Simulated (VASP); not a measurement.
# SnS2 (Berndtite-2T): structure and properties in VASP, part 2 of 2

How well does PBE + D3(BJ) reproduce what experiment finds for SnS2 (Berndtite-2T)? The cell is relaxed first, and properties follow on it. The start is a cell from a database of measured crystal structures.

VASP 6.6.1; PBE with D3(BJ); plane waves and PAW (Sn_d, S).

So far, gap on the k-mesh (eV): step 2 (full relaxation (PBE + D3(BJ))) 1.33; step 5 (density of states (PBE + D3(BJ))) 1.28. The relaxed cell has a = 3.666, c = 5.807 Å (conventional setting).

The database entry behind the starting cell differs from later determinations by our own check (c about 0.5 % short), so it need not match the best structure at ambient conditions.

**8. Elastic constants (PBE + D3(BJ)), try 2**

IBRION = 6 with ISIF = 3 strains the cell both ways at fixed fractional positions, and adds the ions' share afterwards from the force constants.

The input, INCAR:

```
SYSTEM = SnS2
PREC = Accurate
ENCUT = 500
EDIFF = 1E-07
NELM = 100
ISMEAR = 0
SIGMA = 0.05
LREAL = .FALSE.
ALGO = Normal
GGA = PE
IVDW = 12
NBANDS = 19
LORBIT = 11
LWAVE = .FALSE.
LCHARG = .FALSE.
KPAR = 2
IBRION = 6
NFREE = 2
POTIM = 0.015
ISIF = 3
NSW = 1
KBLOWUP = .FALSE.
```

The input, POSCAR:

```
SnS2
1.0
    3.6656858516      0.0000000000      0.0000000000
   -1.8328429258      3.1745770698      0.0000000000
    0.0000000000      0.0000000000      5.8070659401
Sn S
1 2
Direct
    0.0000000000      0.0000000000      0.0000000000
    0.3333333333      0.6666666667      0.2547193894
    0.6666666667      0.3333333333      0.7452806106
```

The input, KPOINTS:

```
Automatic mesh
0
Gamma
8 8 5
0 0 0
```

Potentials, in the order of the species: Sn_d and S (PBE family, release 64).

Launch:

```sh
mpirun -np 2 vasp_std
```

Elapsed: 15 min, on 2 MPI ranks of AMD EPYC 7R43, shared host; peak memory 0.74 GiB; 30 min of CPU time.

Numbers from this step:

```
irreducible k-points      : 40
pressure of the cell      : -0.002634 GPa
largest force of the cell : 0.004914 eV/Å
mechanically stable       : yes
bulk modulus (Voigt)      : 44.77 GPa
shear modulus (Voigt)     : 28.61 GPa
bulk modulus (Hill)       : 35.55 GPa
shear modulus (Hill)      : 22.94 GPa
Young's modulus           : 56.64 GPa
Poisson's ratio           : 0.2345
```

Elastic constants with relaxed ions, Voigt order xx yy zz yz xz xy (GPa):

```
126.9  33.0  13.4  -1.4   0.0   0.0
 33.0 126.9  13.4   1.4   0.0   0.0
 13.4  13.4  29.4   0.0   0.0   0.0
 -1.4   1.4   0.0  10.9   0.0   0.0
  0.0   0.0   0.0   0.0  10.9  -1.4
  0.0   0.0   0.0   0.0  -1.4  46.9
```

Elastic constants with clamped ions, Voigt order xx yy zz yz xz xy (GPa):

```
144.1  49.6  52.7  -4.6   0.0   0.0
 49.6 144.1  52.7   4.6   0.0   0.0
 52.7  52.7 120.6   0.0   0.0   0.0
 -4.6   4.6   0.0  44.8   0.0   0.0
  0.0   0.0   0.0   0.0  44.8  -4.6
  0.0   0.0   0.0   0.0  -4.6  47.2
```

B/G is 1.55, which by Pugh's rule of thumb (1.75) points to a brittle solid. With the density of 4.49 g/cm³ the Hill moduli give sound speeds of 3.84 km/s (longitudinal) and 2.26 km/s (transverse), and from their mean a Debye temperature of 264 K.

**9. Band structure (PBE + D3(BJ)), changed input**

Levels along the symmetry lines show where the bands peak and cross; KPOINTS_OPT computes them in the converged potential. Some settings are moved from the usual, to see what they do.

The input, INCAR:

```
SYSTEM = SnS2
PREC = Accurate
ENCUT = 400
EDIFF = 1E-06
NELM = 100
ISMEAR = 0
SIGMA = 0.05
LREAL = .FALSE.
ALGO = Normal
GGA = PE
IVDW = 12
NBANDS = 26
LORBIT = 11
LWAVE = .FALSE.
LCHARG = .FALSE.
KPAR = 2
NELECT = 27
```

POSCAR is that of step 8.

KPOINTS is that of step 8.

The input, KPOINTS_OPT:

```
Line mode
16
Line-mode
Reciprocal
  0.00000000   0.00000000   0.00000000 GAMMA
  0.50000000   0.00000000   0.00000000 M

  0.50000000   0.00000000   0.00000000 M
  0.33333333   0.33333333   0.00000000 K

  0.33333333   0.33333333   0.00000000 K
  0.00000000   0.00000000   0.00000000 GAMMA

  0.00000000   0.00000000   0.00000000 GAMMA
  0.00000000   0.00000000   0.50000000 A

  0.00000000   0.00000000   0.50000000 A
  0.50000000   0.00000000   0.50000000 L

  0.50000000   0.00000000   0.50000000 L
  0.33333333   0.33333333   0.50000000 H

  0.33333333   0.33333333   0.50000000 H
  0.00000000   0.00000000   0.50000000 A

  0.50000000   0.00000000   0.50000000 L
  0.50000000   0.00000000   0.00000000 M

  0.33333333   0.33333333   0.00000000 K
  0.33333333   0.33333333   0.50000000 H
```

Launch:

```sh
mpirun -np 2 vasp_std
```

Wall time 84 s (2 MPI ranks); peak memory 0.36 GiB; 2.8 min of CPU time.

The run converged; its settings lie outside those of the reference runs, so its numbers are set aside.

Settings moved from the usual: NELECT = 27.0.

NELECT differs from the neutral count, so the cell is charged against a uniform background: another system, not a numerical setting.

**10. Results**

| Property | Result |
| --- | --- |
| relaxed volume | 22.53 Å³/atom |
| relaxed conventional cell a, b, c | 3.666, 3.666, 5.807 Å; angles 90.0, 90.0, 120.0° |
| space group after relaxing, within 0.02 Å | P-3m1 (No. 164) |
| band gap | 1.29 eV, indirect (least direct gap of that run 1.74 eV) |
| gap among the points of the DOS mesh alone, an upper bound | 1.28 eV |
| highest zone-centre mode | 335 cm⁻¹ |
| bulk modulus (Hill) | 35.6 GPa |
| shear modulus (Hill) | 22.9 GPa |
| Debye temperature from the elastic constants | 264 K |

With PBE + D3(BJ), SnS2 (Berndtite-2T) relaxes to 22.53 Å³/atom in space group P-3m1 (held by the symmetry of the run) and has an indirect gap of 1.29 eV. Against the listed cell the volume lies +0.4 % (a +0.7 %, c -1.0 %). Bands along the symmetry lines (PBE + D3(BJ)): On this path the gap is indirect, 1.29 eV, with the valence top between K and Γ and the conduction bottom between L and M. The least direct gap is 1.74 eV. Zone-centre phonons (PBE + D3(BJ)): The highest mode in this list at Γ, 334.7 cm⁻¹, has its largest share on S (65 % of the kinetic energy). Measured elastic constants soften with temperature, which the static lattice leaves out. Spin-orbit coupling is left out, and with elements this heavy it would split and shift bands near the edges, and it can change the kind of a small gap. Modes at Γ alone can't show that the crystal is stable at other wave vectors, and the LO-TO splitting is not included. No search among competing phases was made, and a listed structure need not be the one stable at ambient conditions. All values are for a static lattice at zero temperature.

Calculation against experiment:

```
                  quantity  measured  PBE with D3(BJ)
    lattice constant a (Å)      3.65   3.666 (+0.4 %)
    lattice constant c (Å)       5.9   5.807 (-1.6 %)
     Raman mode, Eg (cm⁻¹)     205.5     207 (+0.7 %)
    Raman mode, A1g (cm⁻¹)       315     308 (-2.2 %)
elastic constant C33 (GPa)        39     29 (-24.5 %)
```

Measured values from pmc:9565717 (2022), pmc:6033902 (2018) and arxiv:2207.06488 (2022).

Verdict: The lattice constant a is off by +0.4 %: good agreement. The lattice constant c is off by -1.6 %: fair agreement. The Raman mode is off by +0.7 %: good agreement. The Raman mode is off by -2.2 %: good agreement. The elastic constant C33 is off by -24.5 %: a clear miss. The grades are ours: good and fair within 0.7 and 1.5 % for the lattice constant a, 0.8 and 2 % for the lattice constant c and 3 and 7 % for the Raman mode. Zero-point motion and thermal expansion are not in the computed lattice constants and Raman mode.

[Lines on the potential files, build, host, timing and source positions are cut from VASP's logs without a mark.]

[Logs are printed without paths, hosts, clocks, repeated set-up lines and the standing remarks that a program may print on its own settings, such as how far it seeks lower states.]

[Hosts, paths, dates, database ids (printed as entryN), source tags and the programs' standing remarks are cut or masked in the printed files.]

[A measured line is paired with the nearest computed mode of its activity, which favours agreement.]

[In band tables of VASP the shares of atoms and orbitals are scaled to a sum of 1 inside the atoms' spheres.]
